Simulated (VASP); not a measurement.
# PrHg (Pm-3m) in VASP: notebook

The runs below take PrHg through single point, relaxation of cell and atoms, with LDA.

Program: VASP 6.6.1. These are calculated values, not measurements. Logs are shortened: lines on timing, memory, paths and dates and some standing lists are left out, and cuts for length are marked.

## Step 1: The cell of the first run

Symmetry: Pm-3m, No. 221, cubic system. The conventional cell has a = 3.709 Å, b = 3.709 Å, c = 3.709 Å, α = 90.00°, β = 90.00°, γ = 90.00°. Pr (site symmetry m-3m) has 8 Hg at 3.21 Å as nearest neighbours. Around Hg (site symmetry m-3m) lie 8 Pr at 3.21 Å.

## Step 2: Single point, LDA, collinear spin, typed start (cell and atoms relaxed from 1.08 times the given volume)

INCAR reads:

```
ALGO = Normal
EDIFF = 1E-7
ENCUT = 520
GGA = CA
ISIF = 2
ISMEAR = -1
ISPIN = 2
LASPH = True
LCHARG = True
LELF = True
LMAXMIX = 6
LORBIT = 11
LREAL = False
LVHAR = True
LWAVE = False
MAGMOM = 2 0
NBANDS = 24
NELM = 150
PREC = Accurate
SIGMA = 0.05
```

KPOINTS reads:

```
k-points
0
Gamma
  9 9 9
```

POSCAR reads:

```
PrHg
1.0
    3.7092097175      0.0000000000      0.0000000000
    0.0000000000      3.7092097175      0.0000000000
    0.0000000000      0.0000000000      3.7092097175
Pr Hg
1 1
Direct
    0.5000000000      0.5000000000      0.5000000000
    0.0000000000      0.0000000000      0.0000000000
```

Potentials or basis: VASP PAW PBE potentials, release 64 (Pr, Hg).

Started as:

```sh
$ cat potpaw_PBE.64/Pr/POTCAR potpaw_PBE.64/Hg/POTCAR > POTCAR
$ mpirun -np 1 vasp_std > vasp.out
```

OUTCAR:

```text
EDIFF = 1E-7
   ENCUT = 520
   GGA = CA
   ISIF = 2
   ISMEAR = -1
   ISPIN = 2
   LASPH = True
   LORBIT = 11
   LREAL = False
   NELM = 150
   PREC = Accurate

 ion  position               nearest neighbor table
   1  0.500  0.500  0.500-   2 3.21   2 3.21   2 3.21   2 3.21   2 3.21   2 3.21   2 3.21   2 3.21

   2  0.000  0.000  0.000-   1 3.21   1 3.21   1 3.21   1 3.21   1 3.21   1 3.21   1 3.21   1 3.21

  LATTYP: Found a simple cubic cell.
 ALAT       =     3.7092097175

  Lattice vectors:

 A1 = (   3.7092097175,   0.0000000000,   0.0000000000)
 A2 = (   0.0000000000,   3.7092097175,   0.0000000000)
 A3 = (   0.0000000000,   0.0000000000,   3.7092097175)

Analysis of symmetry for initial positions (statically):
=====================================================================
 Subroutine PRICEL returns:
 Original cell was already a primitive cell.

 Routine SETGRP: Setting up the symmetry group for a
 simple cubic supercell.

 Subroutine GETGRP returns: Found 48 space group operations
 (whereof 48 operations were pure point group operations)
 out of a pool of 48 trial point group operations.

The static configuration has the point symmetry O_h .

Analysis of symmetry for dynamics (positions and initial velocities):
=====================================================================
 Subroutine PRICEL returns:
 Original cell was already a primitive cell.

 Routine SETGRP: Setting up the symmetry group for a
 simple cubic supercell.

 Subroutine GETGRP returns: Found 48 space group operations
 (whereof 48 operations were pure point group operations)
 out of a pool of 48 trial point group operations.

The dynamic configuration has the point symmetry O_h .

Analysis of structural, dynamic, and magnetic symmetry:
=====================================================================
 Subroutine PRICEL returns:
 Original cell was already a primitive cell.

 Routine SETGRP: Setting up the symmetry group for a
 simple cubic supercell.

 Subroutine GETGRP returns: Found 48 space group operations
 (whereof 48 operations were pure point group operations)
 out of a pool of 48 trial point group operations.

The overall configuration has the point symmetry O_h .

 Subroutine INISYM returns: Found 48 space group operations
 (whereof 48 operations are pure point group operations),
 and found     1 'primitive' translations

----------------------------------------------------------------------------------------

                                     Primitive cell

  volume of cell :      51.0322

  direct lattice vectors                    reciprocal lattice vectors
     3.709209717  0.000000000  0.000000000     0.269599207  0.000000000  0.000000000
     0.000000000  3.709209717  0.000000000     0.000000000  0.269599207  0.000000000
     0.000000000  0.000000000  3.709209717     0.000000000  0.000000000  0.269599207

  length of vectors
     3.709209717  3.709209717  3.709209717     0.269599207  0.269599207  0.269599207

  position of ions in fractional coordinates (direct lattice)
     0.500000000  0.500000000  0.500000000
     0.000000000  0.000000000  0.000000000

  ion indices of the primitive-cell ions
   primitive index   ion index
                 1           1
                 2           2

----------------------------------------------------------------------------------------

 KPOINTS: k-points

Automatic generation of k-mesh.
 Grid dimensions read from file:
 generate k-points for:    9    9    9

 Generating k-lattice:

  Cartesian coordinates                     Fractional coordinates (reciprocal lattice)
     0.029955467  0.000000000  0.000000000     0.111111111  0.000000000  0.000000000
     0.000000000  0.029955467  0.000000000     0.000000000  0.111111111  0.000000000
     0.000000000  0.000000000  0.029955467     0.000000000  0.000000000  0.111111111

  Length of vectors
     0.029955467  0.029955467  0.029955467

  Shift w.r.t. Gamma in fractional coordinates (k-lattice)
     0.000000000  0.000000000  0.000000000

 Subroutine IBZKPT returns following result:
 ===========================================

 Found     35 irreducible k-points:

 Following reciprocal coordinates:
            Coordinates               Weight
  0.000000  0.000000  0.000000      1.000000
  0.111111  0.000000  0.000000      6.000000
  0.222222  0.000000  0.000000      6.000000
  0.333333  0.000000  0.000000      6.000000
  0.444444  0.000000  0.000000      6.000000
  0.111111  0.111111  0.000000     12.000000
[... 16 lines left out ...]
  0.333333  0.333333  0.111111     24.000000
  0.444444  0.333333  0.111111     48.000000
 [... further k-points ...]
   k-points           NKPTS =     35   k-points in BZ     NKDIM =     35   number of bands    NBANDS=     24
   number of dos      NEDOS =    301   number of ions     NIONS =      2
   total plane-waves  NPLWV =  21952
   dimension x,y,z NGX =    28 NGY =   28 NGZ =   28
   dimension x,y,z NGXF=    56 NGYF=   56 NGZF=   56
   ions per type =               1   1
   NGX,Y,Z   is equivalent  to a cutoff of  12.55, 12.55, 12.55 a.u.
   NGXF,Y,Z  is equivalent  to a cutoff of  25.10, 25.10, 25.10 a.u.
 SYSTEM =  unknown system
   PREC   = accura    normal or accurate (medium, high low for compatibility)
   ISTART =      0    job   : 0-new  1-cont  2-samecut
   ICHARG =      2    charge: 1-file 2-atom 10-const
   ISPIN  =      2    spin polarized calculation?
   LNONCOLLINEAR =      F non collinear calculations
   LSORBIT =      F    spin-orbit coupling
   LASPH  =      T    aspherical Exc in radial PAW
   ENCUT  =  520.0 eV  38.22 Ry    6.18 a.u.   6.90  6.90  6.90*2*pi/ulx,y,z
   NELM   =    150;   NELMIN=  2; NELMDL= -5     # of ELM steps
   EDIFF  = 0.1E-06   stopping-criterion for ELM
   LREAL  =      F    real-space projection
   EDIFFG = 0.1E-05   stopping-criterion for IOM
   NSW    =      0    number of steps for IOM
   IBRION =     -1    ionic relax: 0-MD 1-quasi-New 2-CG
   NFREE  =      0    steps in history (QN), initial steepest desc. (CG)
   ISIF   =      2    stress and relaxation
   ISYM   =      2    0-nonsym 1-usesym 2-fastsym
   POTIM  = 0.5000    time-step for ionic-motion
   TEBEG  =    0.0;   TEEND  =   0.0 temperature during run
   PSTRESS=    0.0 pullay stress
   NELECT =      25.0000    total number of electrons
   NUPDOWN=      -1.0000    fix difference up-down
   EMIN   =  10.00;   EMAX   =-10.00  energy-range for DOS
   EFERMI =   0.00;   METHOD = LEGACY
   ISMEAR =    -1;   SIGMA  =   0.05  broadening in eV -4-tet -1-fermi 0-gaus
   EFERMI_NEDOS =   21; number of points for ismear=-14 and -15
   IALGO  =     38    algorithm
   IMIX   =      4    mixing-type and parameters
     AMIX     =   0.40;   BMIX     =  1.00
     AMIX_MAG =   1.60;   BMIX_MAG =  1.00
  volume/ion in A,a.u.               =      25.52       172.19
  Fermi-wavevector in a.u.,A,eV,Ry     =   1.290546  2.438778 22.660621  1.665509
  Thomas-Fermi vector in A             =   2.422371
   LORBIT       =     11    0 simple, 1 ext, 2 COOP (PROOUT), +10 PAW based schemes
   GGA     = CA    functional components
   LHFCALC =     F    Hartree Fock is set to
   AEXX    =    0.0000 exact exchange contribution
   IVDW    =     0    specifies the selected vdW correction
   LEPSILON=     F    determine dielectric tensor
   LRPA    =     F    only Hartree local field effects (RPA)
 spin polarized calculation
  energy-cutoff  :      520.00
  volume of cell :       51.03
 maximum number of plane-waves:      1390
 NGX is ok and might be reduce to    28
   NGX = 13   NGY = 13   NGZ = 13

 number of electron      25.0000008 magnetization       2.6172078

 Free energy of the ion-electron system (eV)
  ---------------------------------------------------
  ext. energy  EPLUGINS =         0.00000000
  ---------------------------------------------------
  free energy    TOTEN  =        -8.10616961 eV

  energy without entropy =       -7.98306011  energy(sigma->0) =       -8.04461486

 E-fermi :   5.7535     XC(G=0): -11.2307

 val. band max:        5.7507395389   @ k =   0.2222   0.2222   0.0000
 cond. band min:       5.7538718954   @ k =   0.4444   0.3333   0.3333
 fundamental gap:      0.0031323565
 Fermi energy:         5.7534811994

 spin component 1

 k-point     1 :       0.0000    0.0000    0.0000
  band No.  band energies     occupation
      1     -30.1830      1.00000
      2     -12.0485      1.00000
      3     -12.0485      1.00000
      4     -12.0485      1.00000
      5      -2.1506      1.00000
      6      -2.1506      1.00000
[... 16 lines left out ...]
     23      11.1311      0.00000
     24      11.1311      0.00000
[... 598 lines left out ...]
      2     -12.6457      1.00000
      3     -12.4784      1.00000
      4     -12.0226      1.00000
      5      -1.9473      1.00000
      6      -1.8972      1.00000
[... 16 lines left out ...]
     23      11.3432      0.00000
     24      11.7972      0.00000

 [... further k-points ...]

 spin component 2

 k-point     1 :       0.0000    0.0000    0.0000
  band No.  band energies     occupation
      1     -29.1969      1.00000
      2     -11.2422      1.00000
      3     -11.2422      1.00000
      4     -11.2422      1.00000
      5      -2.1033      1.00000
      6      -2.1033      1.00000
[... 16 lines left out ...]
     23      11.4789      0.00000
     24      11.4789      0.00000
[... 598 lines left out ...]
      2     -11.8748      1.00000
      3     -11.6964      1.00000
      4     -11.2137      1.00000
      5      -1.9012      1.00000
      6      -1.8518      1.00000
[... 16 lines left out ...]
     23      11.6971      0.00000
     24      12.3541      0.00000

 [... further k-points ...]
[... 5 lines left out ...]
  --------------------------------------------------------------------------------------
  -------------------------------------------------------------------------------------
  Total        0.1235009      0.1235009      0.1235009      0.0000000      0.0000000      0.0000000
  in kB        3.8773640      3.8773640      3.8773640      0.0000000      0.0000000      0.0000000
  external PRESSURE =       3.8773640 kB  Pullay stress =       0.0000000 kB

 VOLUME and BASIS-vectors are now :
 -----------------------------------------------------------------------------
  energy-cutoff  :      520.00
  volume of cell :       51.03
      direct lattice vectors                 reciprocal lattice vectors
     3.709209717  0.000000000  0.000000000     0.269599207  0.000000000  0.000000000
     0.000000000  3.709209717  0.000000000     0.000000000  0.269599207  0.000000000
     0.000000000  0.000000000  3.709209717     0.000000000  0.000000000  0.269599207

 POSITION                                       TOTAL-FORCE (eV/Angst)
 -----------------------------------------------------------------------------------
      1.85460      1.85460      1.85460         0.000000      0.000000      0.000000
      0.00000      0.00000      0.00000         0.000000      0.000000      0.000000
 -----------------------------------------------------------------------------------
    total drift:                               -0.000000      0.000000      0.000000

  FREE ENERGIE OF THE ION-ELECTRON SYSTEM (eV)
  ---------------------------------------------------
  free  energy   TOTEN  =        -8.1061696069 eV

  energy  without entropy=       -7.9830601114  energy(sigma->0) =       -8.04461486

 total charge

# of ion       s       p       d       f       tot
--------------------------------------------------
    1        1.969   5.288   0.529   2.191   9.977
    2        0.934   0.470   9.230   0.000  10.634
--------------------------------------------------
tot          2.904   5.758   9.758   2.191  20.611

 magnetization (x)

# of ion       s       p       d       f       tot
--------------------------------------------------
    1       -0.005  -0.017   0.120   2.078   2.175
    2       -0.006   0.035   0.009   0.000   0.038
--------------------------------------------------
tot         -0.011   0.018   0.129   2.078   2.214
```

Wall time 46 s (1 thread of Intel Xeon 6975P-C (Granite Rapids), shared host); peak memory 0.21 GiB.

What came out:

```yaml
Free_energy: -8.1062 eV
Pressure: 0.4 GPa
Band_gap_on_the_k_mesh: none (metal or under the smearing width)
Net_moment: 2.62 μB per cell
Site_moments: Pr +2.17; Hg +0.04 μB
Valence_electrons_inside_the_program's_atomic_spheres: Pr 9.98; Hg 10.63
```

Levels at points of the mesh, in eV from the Fermi level:
Spin up:
| k point | band 10 | band 11 | band 12 | band 13 | band 14 | band 15 | band 16 | band 17 | band 18 | band 19 |
| --- | --- | --- | --- | --- | --- | --- | --- | --- | --- | --- |
| (0.00, 0.00, 0.00) | -7.32 | -0.02 | -0.02 | -0.02 | 0.01 | 0.01 | 0.08 | 0.12 | 0.12 | 0.12 |
Spin down:
```csv
k point,band 8,band 9,band 10,band 11,band 12,band 13,band 14,band 15
"(0.00, 0.00, 0.00)",-7.29,-7.29,-7.29,0.47,0.47,1.27,1.27,1.27
```

Caveat: the magnetic or orbital state may not be the lowest; the PAW data sets were made with another functional, which shifts forces and pressure a little; without U or exact exchange the f levels are misplaced, which can shift volumes. Spin-orbit coupling is left out, which matters for the levels of Hg, Pr.

## Step 3: Relaxation of cell and atoms, LDA, collinear spin, typed start (cell and atoms relaxed from 1.08 times the given volume)

INCAR reads:

```
PREC = Accurate ; ENCUT = 600
EDIFF = 1E-6 ; ISMEAR = -1
SIGMA = 0.05 ; LREAL = False
LASPH = True ; NELM = 150
ALGO = Normal ; ISIF = 3
LWAVE = False ; LCHARG = False
ISPIN = 2 ; MAGMOM = 2 0
LORBIT = 11 ; LMAXMIX = 6
GGA = CA ; IBRION = 2
NSW = 100 ; EDIFFG = -0.005
```

KPOINTS reads:

```
Automatic mesh
0
Gamma
  9 9 9
```

POSCAR reads:

```
PrHg
1.0
    3.8977191728      0.0000000000      0.0000000000
    0.0000000000      3.8977191728      0.0000000000
    0.0000000000      0.0000000000      3.8977191728
Pr Hg
1 1
Direct
    0.5000000000      0.5000000000      0.5000000000
    0.0000000000      0.0000000000      0.0000000000
```

Potentials or basis: VASP PAW PBE potentials, release 64 (Pr, Hg).

Started as:

```sh
$ cat potpaw_PBE.64/Pr/POTCAR potpaw_PBE.64/Hg/POTCAR > POTCAR
$ mpirun -np 1 vasp_std > vasp.out
```

OUTCAR:

```text
PREC = Accurate
   ENCUT = 600
   EDIFF = 1E-6
   ISMEAR = -1
   LREAL = False
   LASPH = True
   NELM = 150
   ISIF = 3
   ISPIN = 2
   LORBIT = 11
   GGA = CA
   IBRION = 2
   NSW = 100
   EDIFFG = -0.005

 ion  position               nearest neighbor table
   1  0.500  0.500  0.500-   2 3.38   2 3.38   2 3.38   2 3.38   2 3.38   2 3.38   2 3.38   2 3.38

   2  0.000  0.000  0.000-   1 3.38   1 3.38   1 3.38   1 3.38   1 3.38   1 3.38   1 3.38   1 3.38

  LATTYP: Found a simple cubic cell.
 ALAT       =     3.8977191728

  Lattice vectors:

 A1 = (   3.8977191728,   0.0000000000,   0.0000000000)
 A2 = (   0.0000000000,   3.8977191728,   0.0000000000)
 A3 = (   0.0000000000,   0.0000000000,   3.8977191728)

Analysis of symmetry for initial positions (statically):
=====================================================================
 Subroutine PRICEL returns:
 Original cell was already a primitive cell.

 Routine SETGRP: Setting up the symmetry group for a
 simple cubic supercell.

 Subroutine GETGRP returns: Found 48 space group operations
 (whereof 48 operations were pure point group operations)
 out of a pool of 48 trial point group operations.

The static configuration has the point symmetry O_h .
[... 185 lines left out ...]
  Total       -2.4024004     -2.4024004     -2.4024004     -0.0000000      0.0000000      0.0000000
  in kB      -65.0016447    -65.0016447    -65.0016447     -0.0000000      0.0000000      0.0000000
  external PRESSURE =     -65.0016447 kB  Pullay stress =       0.0000000 kB
[... 59 lines left out ...]
--------------------------------------- Ionic step        3  -------------------------------------------

 number of electron      25.0000000 magnetization      -2.6160264

 Free energy of the ion-electron system (eV)
  ---------------------------------------------------
  ext. energy  EPLUGINS =         0.00000000
  ---------------------------------------------------
  free energy    TOTEN  =        -8.10760057 eV

  energy without entropy =       -7.98618506  energy(sigma->0) =       -8.04689282

 E-fermi :   5.6829     XC(G=0): -11.1892

 val. band max:        5.6828302684   @ k =   0.4444   0.3333   0.2222
 cond. band min:       5.6844705803   @ k =   0.4444   0.4444   0.2222
 fundamental gap:      0.0016403119
 Fermi energy:         5.6829462052

 spin component 1

 k-point     1 :       0.0000    0.0000    0.0000
  band No.  band energies     occupation
      1     -29.2721      1.00000
      2     -11.3239      1.00000
      3     -11.3239      1.00000
      4     -11.3239      1.00000
      5      -2.1424      1.00000
      6      -2.1424      1.00000
[... 459 lines left out ...]
      6      -1.8947      1.00000
[... 9 lines left out ...]
     16       7.1082      0.00000
     17       7.1623      0.00000

 [... further k-points ...]

 spin component 2

 k-point     1 :       0.0000    0.0000    0.0000
  band No.  band energies     occupation
      1     -30.2589      1.00000
      2     -12.1293      1.00000
      3     -12.1293      1.00000
      4     -12.1293      1.00000
      5      -2.1885      1.00000
      6      -2.1885      1.00000
[... 500 lines left out ...]
  FREE ENERGIE OF THE ION-ELECTRON SYSTEM (eV)
  ---------------------------------------------------
  free  energy   TOTEN  =        -8.1076005740 eV

  energy  without entropy=       -7.9861850567  energy(sigma->0) =       -8.04689282

 reached required accuracy - stopping structural energy minimisation

 total charge

# of ion       s       p       d       f       tot
--------------------------------------------------
    1        1.970   5.287   0.522   2.194   9.973
    2        0.932   0.466   9.231   0.000  10.629
--------------------------------------------------
tot          2.902   5.753   9.753   2.194  20.602

 magnetization (x)

# of ion       s       p       d       f       tot
--------------------------------------------------
    1        0.005   0.017  -0.117  -2.084  -2.178
    2        0.006  -0.035  -0.009   0.000  -0.038
--------------------------------------------------
tot          0.011  -0.018  -0.126  -2.084  -2.216
```

Wall time 3.8 min (1 thread of Intel Xeon 6975P-C (Granite Rapids), shared host); peak memory 0.23 GiB.

Results:

```yaml
Free_energy: -8.1076 eV
Relaxed_volume: 25.73 Å³/atom
Relaxed_cell: a = 3.719 Å, b = 3.719 Å, c = 3.719 Å, α = 90.00°, β = 90.00°, γ = 90.00°
Space_group_after_relaxing_to_0.05_Å: Pm-3m (No. 221)
Energy_gained_by_relaxing: 87.8 meV/atom
Ionic_steps: 3
Pressure_after_relaxing: 0.0 GPa
Band_gap_on_the_k_mesh: none (metal or under the smearing width)
Net_moment: -2.62 μB per cell
Site_moments: Pr -2.18; Hg -0.04 μB
Valence_electrons_inside_the_program's_atomic_spheres: Pr 9.97; Hg 10.63
```

The path:
```tsv
step	energy change (eV)	largest force (eV/Å)	pressure (GPa)	volume (Å³)
1	0.0000	0.0000	-6.50	59.21
2	-0.1615	0.0000	2.60	49.51
3	-0.1757	0.0000	0.02	51.45
```

Final structure:
```xyz
2
Lattice="3.7194 0.0000 0.0000 0.0000 3.7194 0.0000 0.0000 0.0000 3.7194" Properties=species:S:1:pos:R:3 pbc="T T T"
Pr    1.8597    1.8597    1.8597
Hg    0.0000    0.0000    0.0000
```

Caveat: the magnetic or orbital state may not be the lowest; the PAW data sets were made with another functional, which shifts forces and pressure a little; without U or exact exchange the f levels are misplaced, which can shift volumes. LDA usually gives volumes a few per cent too small.

(Part 1 of 2 ends here.)
